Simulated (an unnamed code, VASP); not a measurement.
**NiI2 in two plane-wave programs**

Aim: how closely do two programs agree when they are given the same cell, functional and k mesh? Of the first pair: The structure shown is the start of the unnamed-code relaxation below; VASP solves that cell, so the two are compared at the walk's first step.

Main program and level: unnamed code; plane waves, with VASP 6.6.1 beside it; PBEsol with D3(BJ).

In doubt: warnings of the run leave room for a lower electronic state, so energies may not be the lowest and differences between runs may mislead.

## 1. The structure

The cell holds 6 atoms: 4 I and 2 Ni. Its edges and angles: a = 3.892 Å, b = 3.892 Å, c = 24.817 Å, α = 90.0°, β = 90.0°, γ = 120.0°. It derives from NiI2. As first built, before any earlier steps moved the atoms or strained the cell (in the runner's words): kind sheets cut from a layered crystal; sheets 2. Vacuum lies along c.

## 2. The unnamed code: relaxation, PBEsol with D3(BJ)

The unnamed code runs on its default PAW (the set named soft_2) files.

The two programs are compared at the cell with which this relaxation starts, whose forces are those of its first step.

File input.yaml:

```yaml
crystal:
  lattice:
    - [3.892, 0.0, 0.0]
    - [-1.946, 3.370570872, 0.0]
    - [0.0, 0.0, 24.817]
  atoms:
    - { symbol: I, position: [0.0, 0.0, 0.697787807] }
    - { symbol: Ni, position: [0.333333333, 0.666666667, 0.631858538], spin: 1.0 }
    - { symbol: I, position: [0.666666667, 0.333333333, 0.565929269] }
    - { symbol: I, position: [0.333333333, 0.666666667, 0.434070731] }
    - { symbol: Ni, position: [0.666666667, 0.333333333, 0.368141462], spin: 1.0 }
    - { symbol: I, position: [0.0, 0.0, 0.302212193] }
magnetization:
  spin_polarized: true
kpoints:
  mp_grid: { grid: [6, 6, 1] }
scf:
  occupations: { method: fermi_dirac, width: 0.02 }
  n_extra_bands: 8
hamiltonian:
  xc: pbesol
  pseudopotentials: { kind: paw }
  dispersion: d3bj
output:
  forces: true
  write_potential: true
  volumetric_format: []
relax:
  f_tol: 0.03
  max_steps: 45
  cell: { fix: [c, alpha, beta] }
```

Started as:

```bash
> dft run input.yaml --threads 8 --pin off --max-ram 20480MiB --backend cpu --events-out ev --progress --plain --runs-dir out
```

Numbers of over 12 decimals in the logs are rounded to 6 here.

What it wrote:

```text
Warning: the band count 60 (scf.n_extra_bands) hosts the net moment |M| = 2.0000 μB (N_el = 104) but caps the reachable moment at 2·n_bands − N_el = 16.0000 μB, below the 64 bands that the automatic rule leaves for it — a moment growing past the seed, or the majority channel's smearing tail, pins there with fewer empty majority states than that count leaves; raise or omit scf.n_extra_bands unless the cap is intended
scf.n_extra_bands = 8 over 52 filled bands (N_el = 104.0): the run solves 60 bands
Engine: dft, aarch64-unknown-linux-gnu
Pseudopotentials: kind: paw
Pseudopotential: I, paw, valence charge 17, recommended cutoff 420 eV (normal), I.paw
Pseudopotential: Ni, paw, valence charge 18, recommended cutoff 420 eV (normal), Ni.paw
Functional definition: PBEsol
  exchange = pbesol_x
  correlation = pbesol_c
Crystal: 6 atoms, lattice volume = 325.556 Å³
Basis set: ecut = 420 eV, 6467 PW (Γ), exchange–correlation on 54×54×360 points (8 copies of the dense FFT grid, shifted against one another)
Bands: 60, of which v1, the nominal top of the filled ones, is band 52 counted from 1 (51 counted from 0)
Symmetry: 12 space group operations
Space group: P-3m1 (ITA 164), of the structure as read, at distance tolerance 6.9e-5 Å
Magnetic group: BNS 164.85 (UNI 1315), of the structure as read, at distance tolerance 6.9e-5 Å
k-points: 7 of 36
Non-local potential: I, projectors of the file, l = 0: 2, l = 1: 2, l = 2: 2, l = 3: 2
Non-local potential: Ni, projectors of the file, l = 0: 3, l = 1: 2, l = 2: 3, l = 3: 1
PAW form: soft (Blöchl's): semilocal exchange-correlation on the pseudo side does not see the compensation charge
PAW frozen core: I, regenerated for the run's functional, and the local potential with it (the file was generated under x = pbe(κ = 0.804, μ = 0.219515), c = pbe(β = 0.066725))
PAW frozen core: Ni, regenerated for the run's functional, and the local potential with it (the file was generated under x = pbe(κ = 0.804, μ = 0.219515), c = pbe(β = 0.066725))
PAW one-centre angular grid: I, 590 points (default); XC on 64 Gauss nodes
PAW one-centre angular grid: Ni, 590 points (default); XC on 64 Gauss nodes
Initial density: superposition of atomic densities (neutral atoms: chi_scale 0, normalization atom)
Starting moments: Σ|m| = 2 μB on 2 of 6 sites
Initial wavefunctions: pseudopotential atomic-orbital guess
Functional: x = pbesol(κ = 0.804, μ = 0.123457), c = pbesol(β = 0.046)
SCF iter   1: F=—  HF=-41337.665737 eV  |F-HF|=—  |Δ(HF+E_count)|=         —  Δρ=2.67e-2 (↑2.67e-2 ↓2.16e-2)  dr2=3.32e0  dr2_m=7.05e-1  M=3.329 μB ∫|m|=3.341 μB  β_m=0.30  ethr=3.10e-3  ⟨swp⟩=11.1  Hψ=3997  notcnv=0
Mixer restart at iter 1: flushing history
preconditioner: auto → LDOS  [metal: Δε(μ)=0.042 eV  Ē_g=7.627 eV  σ=0.020 eV  W_gap=0.48  n_scr=82 (ndim 8)  ℏωp=14.3 eV  f_vac=0.475  D(μ)=8.21/eV (n_scr^D=70)]
spin=Collinear: LDOS preconditioning applied to the charge; magnetization (m = ρ↑ − ρ↓) channel mixes plain (no charge-response kernel on spin).
SCF iter   2: F=—  HF=-41339.050515 eV  |F-HF|=—  |Δ(HF+E_count)|=    1.38e0  Δρ=1.86e-2 (↑1.86e-2 ↓1.65e-2)  dr2=9.27e-1  dr2_m=5.92e-1  M=3.589 μB ∫|m|=3.610 μB  β_m=0.63  ethr=3.10e-3  ⟨swp⟩=3.0  Hψ=1181  notcnv=0  defer=26
SCF iter   3: F=—  HF=-41340.884203 eV  |F-HF|=—  |Δ(HF+E_count)|=    1.83e0  Δρ=3.10e-3 (↑3.10e-3 ↓2.80e-3)  dr2=5.99e-2  dr2_m=1.98e-2  M=3.978 μB ∫|m|=4.061 μB  β_m=0.68  ethr=8.92e-4  ⟨swp⟩=4.5  Hψ=1315  notcnv=0  defer=26
SCF iter   4: F=—  HF=-41340.921297 eV  |F-HF|=—  |Δ(HF+E_count)|=         —  Δρ=2.50e-3 (↑2.45e-3 ↓2.50e-3)  dr2=5.36e-2  dr2_m=9.13e-4  M=3.985 μB ∫|m|=4.100 μB  β_m=0.68  ethr=5.76e-5  ⟨swp⟩=3.9  Hψ=1912  notcnv=0  defer=29
SCF iter   5: F=—  HF=-41340.910950 eV  |F-HF|=—  |Δ(HF+E_count)|=   1.03e-2  Δρ=1.94e-3 (↑1.20e-3 ↓1.94e-3)  dr2=3.05e-2  dr2_m=1.24e-3  M=3.966 μB ∫|m|=4.090 μB  β_m=0.54  ethr=5.15e-5  ⟨swp⟩=4.0  Hψ=1788  notcnv=0  defer=29
SCF iter   6: F=—  HF=-41340.903858 eV  |F-HF|=—  |Δ(HF+E_count)|=   7.09e-3  Δρ=7.02e-4 (↑3.88e-4 ↓7.02e-4)  dr2=2.23e-3  dr2_m=4.28e-4  M=3.972 μB ∫|m|=4.100 μB  β_m=0.77  ethr=2.93e-5  ⟨swp⟩=3.0  Hψ=1235  notcnv=0  defer=29
SCF iter   7: F=—  HF=-41340.904357 eV  |F-HF|=—  |Δ(HF+E_count)|=   4.99e-4  Δρ=1.92e-4 (↑1.09e-4 ↓1.92e-4)  dr2=8.25e-5  dr2_m=4.85e-5  M=3.974 μB ∫|m|=4.109 μB  β_m=0.74  ethr=2.15e-6  ⟨swp⟩=2.3  Hψ=1219  notcnv=0  defer=29
SCF iter   8: F=—  HF=-41340.904389 eV  |F-HF|=—  |Δ(HF+E_count)|=   3.16e-5  Δρ=4.20e-5 (↑2.36e-5 ↓4.20e-5)  dr2=2.27e-6  dr2_m=2.34e-6  M=3.974 μB ∫|m|=4.112 μB  β_m=0.80  ethr=7.93e-8  ⟨swp⟩=2.5  Hψ=1700  notcnv=0  defer=29
SCF iter   9: F=—  HF=-41340.904392 eV  |F-HF|=—  |Δ(HF+E_count)|=   3.07e-6  Δρ=1.09e-5 (↑1.01e-5 ↓1.09e-5)  dr2=1.88e-6  dr2_m=4.04e-8  M=3.974 μB ∫|m|=4.112 μB  β_m=0.67  ethr=2.18e-9  ⟨swp⟩=2.7  Hψ=1646  notcnv=0  defer=29
[...]
WARN: The output density's exchange-correlation potential varies sharply where the density is thin. Do not read a vacuum level from v_tot or v_xc, or from such a field of the output density. On a cell that repeats whose density bears no net charge and no dipole along the vacuum's axis use v_es (v_loc + v_h of the components); under efield.dipole_correction with no amplitude use v_es + v_field, which holds any externa [...]
WARN: an SCF from antiferromagnetic starting moments (0.00, -1.15, 0.00, 0.00, 1.15, 0.00 Bohr magnetons, atom by atom) was not made, by what the run has read of turns of its moments that order reads lower: the deck asks for what bars it, or types moments that do (magnetization.spin_polarized, in the input reference, names some of the keys), or the run goes by scf.lower_state_search: light, the default, which as a rule tries one only behind a close that has lost an order of both signs, or on which an open d or half-filled 4f shell of a PAW file has lost a moment that was set nearer to Hund's than to what is left; [rest of the remark cut]
SCF converged after 11 iterations
Magnetization: 3.8165 μB (53.9083 up, 50.0917 down)
Absolute magnetization: 3.9475 μB (∫|ρ↑−ρ↓|, with the PAW one-centre terms)
Spin contamination: 0.0118 ħ² per cell (⟨S²⟩ above its minimum at these occupations)
Per-site moments (μB) at R_I (Å): [(0.214522, 1.097674), (1.168542, 1.095465), (0.219681, 1.095465), (0.219681, 1.095465), (1.168542, 1.095465), (0.214522, 1.097674)]
Free energy (F): -41341.329654 eV
Harris-Foulkes:  -41341.329654 eV  (|F-HF|=1.53e-10)
Internal energy: -41341.323553 eV  (E = F + TS)
E sigma→0 (E₀):  -41341.326604 eV
Entropy (-TS):   -0.006101 eV (-1.017 meV/atom)
Fermi energy:    2.561541 eV
--- Per-component energies (eV) ---
  E_band       = -2940.418929
  E_kinetic    = 1323.067689
  E_local      = -108571.416211  (includes V_loc(G=0)·N_el)
  E_nonlocal   = 932.176573
  E_hartree    = 53418.419850
  E_xc         = -675.274713
  E_vxc        = -729.306278  (∫ρ·V_xc dr)
  E_paw        = -22146.112545  (= ΣΔE_a)
  E_vpaw       = -2731.781149  (= ΣTr[D̂ρ^β])
  E_aug_tail   = 0.000948  (compensation charges beyond the density's cutoff)
  E_ewald      = 34377.494482
  E_disp       = -1.722772  (pairwise vdW)
  E_core_change = 2.043146  (= ΣΔE_core)
  E_smearing   = -0.006101  (= −TS)
  E_closure    = -0.000000  (closes the sum)
  Σ components = -41341.329654   (vs F -41341.329654, Δ=0.00e0)
--- Forces (eV/Å), atoms counted from 1 ---
  atom   1  I     -0.00000000     0.00000000    -0.00029898
  atom   2  Ni    -0.00000000     0.00000000    -0.00703961
  atom   3  I      0.00000000    -0.00000000     0.00139973
  atom   4  I     -0.00000000     0.00000000    -0.00139973
  atom   5  Ni     0.00000000    -0.00000000     0.00703961
  atom   6  I      0.00000000    -0.00000000     0.00029898
  max |Σ_I F_I| component: 3.47e-18 eV/Å
--- Stress (GPa, compression-positive) ---
       -0.011023      -0.000000       0.000000
       -0.000000      -0.011023      -0.000000
        0.000000      -0.000000      -0.030553
  P = ⅓ Tr σ = -0.0175 GPa (-0.175 kbar)
--- Band table (eV; the first three rows and the last of 14) ---
  k-point 0 ↑: bands = [... 48 lower, 1.5688, 1.5688, 2.5564, 2.5564, 2.6452, 2.6452, 6.2851, 6.6026, ... 4 higher]
  k-point 1 ↑: bands = [... 48 lower, 1.2000, 1.3160, 1.6171, 1.9036, 2.3627, 2.5116, 6.8553, 7.0084, ... 4 higher]
  k-point 2 ↑: bands = [... 48 lower, 0.7116, 0.7577, 1.5035, 2.1032, 2.1907, 2.4025, 5.4309, 5.8456, ... 4 higher]
  k-point 6 ↓: bands = [... 48 lower, 1.3469, 1.3597, 2.6085, 2.7642, 2.7642, 2.9347, 6.5121, 6.5121, ... 4 higher]
--- Relaxed structure (5 steps of the walk, 4 accepted, 1 SCFs on fresh bases) ---
  F+E_penalty+E_count = -41341.32965441 eV   max|allowed force component| = 7.040e-3 eV/Å   (the final SCF, on the basis selected at the relaxed cell)
  cell:  # Å, volume = 312.7334 Å³
    - [3.814584, 0, 0]
    - [-1.907292, 3.303527, 0]
    - [0, 0, 24.817]
  atoms:
    - { symbol: I, position: [-3.063276141578387e-18, 0, 0.684806] }
    - { symbol: Ni, position: [0.333333, 0.666667, 0.624623] }
    - { symbol: I, position: [0.666667, 0.333333, 0.564826] }
    - { symbol: I, position: [0.333333, 0.666667, 0.435174] }
    - { symbol: Ni, position: [0.666667, 0.333333, 0.375377] }
    - { symbol: I, position: [3.0632761415783873e-18, 0, 0.315194] }
```

The job ended after 20 s (8 threads of Arm Neoverse V1, shared host; peak memory 1.2 GiB).

The column dr2 measures how far the density is from self-consistency, as an energy; F and HF (Harris–Foulkes) agree once it is small.

(Part 1 of 2 ends here.)

[Lines on the potential files, build, host, timing and source positions are cut from VASP's logs without a mark.]

[Logs are printed without paths, hosts, clocks, repeated set-up lines and the standing remarks that a program may print on its own settings, such as how far it seeks lower states.]

[Hosts, paths, dates, database ids (printed as entryN), source tags and the programs' standing remarks are cut or masked in the printed files.]

[VASP runs that did not converge can be left out without a line of their own.]
